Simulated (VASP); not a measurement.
## VASP 6.6.1, PBE single-point calculation, CaC2 (strained database structure)

INCAR

```
LCHARG = .FALSE.
NELM = 120
IBRION = -1
GGA = PE
NSW = 0
ENCUT = 520
ISIF = 2
EDIFF = 1E-7
LASPH = .TRUE.
LWAVE = .FALSE.
SIGMA = 0.02
NBANDS = 16
LREAL = .FALSE.
PREC = Accurate
ISMEAR = -1
```

KPOINTS

```
KPOINTS created by Atomic Simulation Environment
0
Gamma
10 10 10
0 0 0
```

KPOINTS_OPT

```
special points
10
Reciprocal
0.0000000000 0.0000000000 0.0000000000 1
0.0000000000 0.0000000000 0.5000000000 1
0.2500000000 0.2500000000 0.2500000000 1
0.0000000000 0.5000000000 0.0000000000 1
0.5000000000 0.5000000000 -0.5000000000 1
0.3414510410 0.6585489590 -0.3414510410 1
-0.3414510410 0.3414510410 0.3414510410 1
-0.1829020820 0.1829020820 0.5000000000 1
0.5000000000 0.5000000000 -0.1829020820 1
0.4062500000 0.4062500000 -0.4062500000 1
```

POSCAR

```
Ca C
 1.0000000000000000
    -2.0098112764999998    1.9332544022000000    3.1964262264999999
     2.0098112764999998   -1.9332544022000000    3.1964262264999999
     2.0098112764999998    1.9332544022000000   -3.1964262264999999
 Ca  C
   1   2
Cartesian
 -0.0000000000000000 -0.0000000000000000  0.0000000000000000
 -0.0000000000000001 -0.0000000000000001  3.8228297955384978
 -0.0000000000000000 -0.0000000000000000  2.5700226574615019
```

VASP ran with the recommended PBE PAW datasets (18 valence electrons in the cell).

Command

```
mpirun -np 1 vasp_std
```

From OUTCAR

```
k-points           NKPTS =    171   k-points in BZ     NKDIM =    171   number of bands    NBANDS=     16

   NELECT =      18.0000    total number of electrons

   dimension x,y,z NGX =    32 NGY =   32 NGZ =   32
   dimension x,y,z NGXF=    64 NGYF=   64 NGZF=   64

  energy-cutoff  :      520.00
  volume of cell :       49.68
      direct lattice vectors                 reciprocal lattice vectors
    -2.009811276  1.933254402  3.196426226     0.000000000  0.258631249  0.156424696
     2.009811276 -1.933254402  3.196426226     0.248779577  0.000000000  0.156424696
     2.009811276  1.933254402 -3.196426226     0.248779577  0.258631249  0.000000000

 k-points in reciprocal lattice and weights: KPOINTS created by Atomic Simulation Env
   0.00000000  0.00000000  0.00000000       0.001
   0.10000000  0.00000000 -0.00000000       0.004
   0.20000000  0.00000000 -0.00000000       0.004
   0.30000000  0.00000000  0.00000000       0.004
   0.40000000  0.00000000  0.00000000       0.004
   0.50000000  0.00000000 -0.00000000       0.002
   0.00000000  0.10000000  0.00000000       0.004
   0.10000000  0.10000000  0.00000000       0.008
   ...

 E-fermi :   1.6851

 k-point     1 :       0.0000    0.0000    0.0000
  band No.  band energies     occupation
      1     -37.8457      2.00000
      2     -18.8659      2.00000
      3     -18.8538      2.00000
      4     -18.7222      2.00000
      5     -11.5068      2.00000
      6      -1.3058      2.00000
      7      -1.0083      2.00000
      8       0.2641      2.00000
      9       0.4065      2.00000
     10       4.3550      0.00000
     11       4.6914      0.00000
     12       5.6658      0.00000
     13       6.3281      0.00000
     14       7.0602      0.00000
     15      10.3306      0.00000
     16      10.4009      0.00000

 k-point     2 :       0.1000    0.0000   -0.0000
  band No.  band energies     occupation
      1     -37.8447      2.00000
      2     -18.8785      2.00000
      3     -18.8536      2.00000
      4     -18.7258      2.00000
      5     -11.4693      2.00000
      6      -1.6544      2.00000
      7      -0.7185      2.00000
      8       0.1705      2.00000
      9       0.3095      2.00000
     10       4.5051      0.00000
     11       4.7352      0.00000
     12       5.7819      0.00000
     13       6.5568      0.00000
     14       7.2269      0.00000
     15      10.0861      0.00000
     16      10.2686      0.00000

 k-point     3 :       0.2000    0.0000   -0.0000
  band No.  band energies     occupation
      1     -37.8424      2.00000
      2     -18.9119      2.00000
      3     -18.8530      2.00000
      4     -18.7343      2.00000
      5     -11.3702      2.00000
      6      -2.1027      2.00000
      7      -0.5458      2.00000
      8      -0.0543      2.00000
      9       0.2049      2.00000
     10       4.9001      0.00000
     11       4.9257      0.00000
     12       6.1409      0.00000
     13       7.1334      0.00000
     14       7.6738      0.00000
     15       9.4712      0.00000
     16       9.8615      0.00000

 k-point     4 :       0.3000    0.0000    0.0000
  band No.  band energies     occupation
      1     -37.8394      2.00000
      2     -18.9535      2.00000
      3     -18.8523      2.00000
      4     -18.7436      2.00000
      5     -11.2455      2.00000
      6      -2.4920      2.00000
      7      -0.7061      2.00000
      8      -0.3009      2.00000
      9       0.3245      2.00000
     10       5.2436      0.00000
     11       5.5625      0.00000
     12       6.7112      0.00000
     13       7.7610      0.00000
     14       8.2560      0.00000
     15       8.7524      0.00000
     16       9.1857      0.00000

 k-point     5 :       0.4000    0.0000    0.0000
  band No.  band energies     occupation
      1     -37.8370      2.00000
      2     -18.9872      2.00000
      3     -18.8517      2.00000
      4     -18.7506      2.00000
      5     -11.1426      2.00000
      6      -2.7613      2.00000
      7      -0.9063      2.00000
      8      -0.4814      2.00000
      9       0.4706      2.00000
     10       5.7422      0.00000
     11       6.3622      0.00000
     12       7.3273      0.00000
     13       7.6265      0.00000
     14       8.2936      0.00000
     15       8.6711      0.00000
     16       8.7899      0.00000

 k-point     6 :       0.5000    0.0000   -0.0000
  band No.  band energies     occupation
      1     -37.8361      2.00000
      2     -19.0000      2.00000
      3     -18.8515      2.00000
      4     -18.7532      2.00000
      5     -11.1028      2.00000
      6      -2.8582      2.00000
      7      -0.9839      2.00000
      8      -0.5467      2.00000
      9       0.5267      2.00000
     10       6.0983      0.00000
     11       7.0986      0.00000
     12       7.2063      0.00000
     13       7.5283      0.00000
     14       7.6397      0.00000
     15       8.8498      0.00000
     16       8.9944      0.00000

 k-point     7 :       0.0000    0.1000    0.0000
  band No.  band energies     occupation
      1     -37.8450      2.00000
      2     -18.8660      2.00000
      3     -18.8640      2.00000
      4     -18.7261      2.00000
      5     -11.4714      2.00000
      6      -1.6636      2.00000
      7      -0.7295      2.00000
      8       0.1874      2.00000
      9       0.3215      2.00000
     10       4.4577      0.00000
     11       4.8308      0.00000
     12       5.7883      0.00000
     13       6.5167      0.00000
     14       7.2225      0.00000
     15      10.1594      0.00000
     16      10.2053      0.00000

 k-point     8 :       0.1000    0.1000    0.0000
  band No.  band energies     occupation
      1     -37.8438      2.00000
      2     -18.8804      2.00000
      3     -18.8638      2.00000
      4     -18.7331      2.00000
      5     -11.4233      2.00000
      6      -2.0656      2.00000
      7      -0.3960      2.00000
      8       0.1009      2.00000
      9       0.2313      2.00000
     10       4.5613      0.00000
     11       5.1943      0.00000
     12       5.8547      0.00000
     13       6.6973      0.00000
     14       7.4649      0.00000
     15       9.6265      0.00000
     16      10.1658      0.00000

 k-point     9 :       0.2000    0.1000   -0.0000
  band No.  band energies     occupation
      1     -37.8413      2.00000
      2     -18.9140      2.00000
      3     -18.8633      2.00000
      4     -18.7422      2.00000
      5     -11.3255      2.00000
      6      -2.4176      2.00000
      7      -0.4592      2.00000
      8      -0.1301      2.00000
      9       0.3497      2.00000
     10       4.7763      0.00000
     11       5.7550      0.00000
     12       6.2023      0.00000
     13       7.1240      0.00000
     14       7.9886      0.00000
     15       8.8364      0.00000
     16       9.8297      0.00000

 k-point    10 :       0.3000    0.1000    0.0000
  band No.  band energies     occupation
      1     -37.8385      2.00000
      2     -18.9544      2.00000
      3     -18.8618      2.00000
      4     -18.7501      2.00000
      5     -11.2145      2.00000
      6      -2.6763      2.00000
      7      -0.7051      2.00000
      8      -0.3961      2.00000
      9       0.5376      2.00000
     10       5.1935      0.00000
     11       6.3677      0.00000
     12       6.7947      0.00000
     13       7.6089      0.00000
     14       7.9067      0.00000
     15       8.6636      0.00000
     16       9.2297      0.00000

 k-point    11 :       0.4000    0.1000    0.0000
  band No.  band energies     occupation
      1     -37.8364      2.00000
      2     -18.9856      2.00000
      3     -18.8597      2.00000
      4     -18.7543      2.00000
      5     -11.1327      2.00000
      6      -2.8034      2.00000
      7      -0.9161      2.00000
      8      -0.5578      2.00000
      9       0.6081      2.00000
     10       5.7572      0.00000
     11       6.5530      0.00000
     12       7.3345      0.00000
     13       7.5358      0.00000
     14       8.2097      0.00000
     15       8.5656      0.00000
     16       8.8899      0.00000

 k-point    12 :       0.5000    0.1000    0.0000
  band No.  band energies     occupation
      1     -37.8358      2.00000
      2     -18.9960      2.00000
      3     -18.8580      2.00000
      4     -18.7536      2.00000
      5     -11.1129      2.00000
      6      -2.7666      2.00000
      7      -1.0156      2.00000
      8      -0.5779      2.00000
      9       0.5499      2.00000
     10       5.6285      0.00000
     11       6.6032      0.00000
     12       7.5837      0.00000
     13       7.6852      0.00000
     14       8.2072      0.00000
     15       8.7071      0.00000
     16       8.9349      0.00000

 ...

  Total       -0.8407003     -0.0276246      0.7469377     -0.0000000      0.0000000      0.0000000
  in kB      -27.1133276     -0.8909171     24.0893994     -0.0000000      0.0000000      0.0000000
  external PRESSURE =      -1.3049484 kB  Pullay stress =       0.0000000 kB

 POSITION                                       TOTAL-FORCE (eV/Angst)
 -----------------------------------------------------------------------------------
      0.00000      0.00000      0.00000        -0.000000      0.000000      0.000000
      0.00000      0.00000      3.82283        -0.000000     -0.000000      0.750390
      0.00000      0.00000      2.57002         0.000000      0.000000     -0.750390
 -----------------------------------------------------------------------------------
    total drift:                               -0.000000     -0.000000      0.000000

  FREE ENERGIE OF THE ION-ELECTRON SYSTEM (eV)
  ---------------------------------------------------
  free  energy   TOTEN  =       -20.3114320958 eV

  energy  without entropy=      -20.3114320958  energy(sigma->0) =      -20.31143210
```

| Item | Value |
| --- | --- |
| gap between bands v and c | 1.51 eV |
| least direct gap | 2.50 eV |
| pressure | -0.1 GPa |
| largest force | 0.75 eV/Å |

Band v is the last that the valence electrons fill when counted band by band, and c is the next.

The run took about 2 min on one core of a shared host (Intel Xeon Platinum 8488C) and held 0.32 GiB at most.
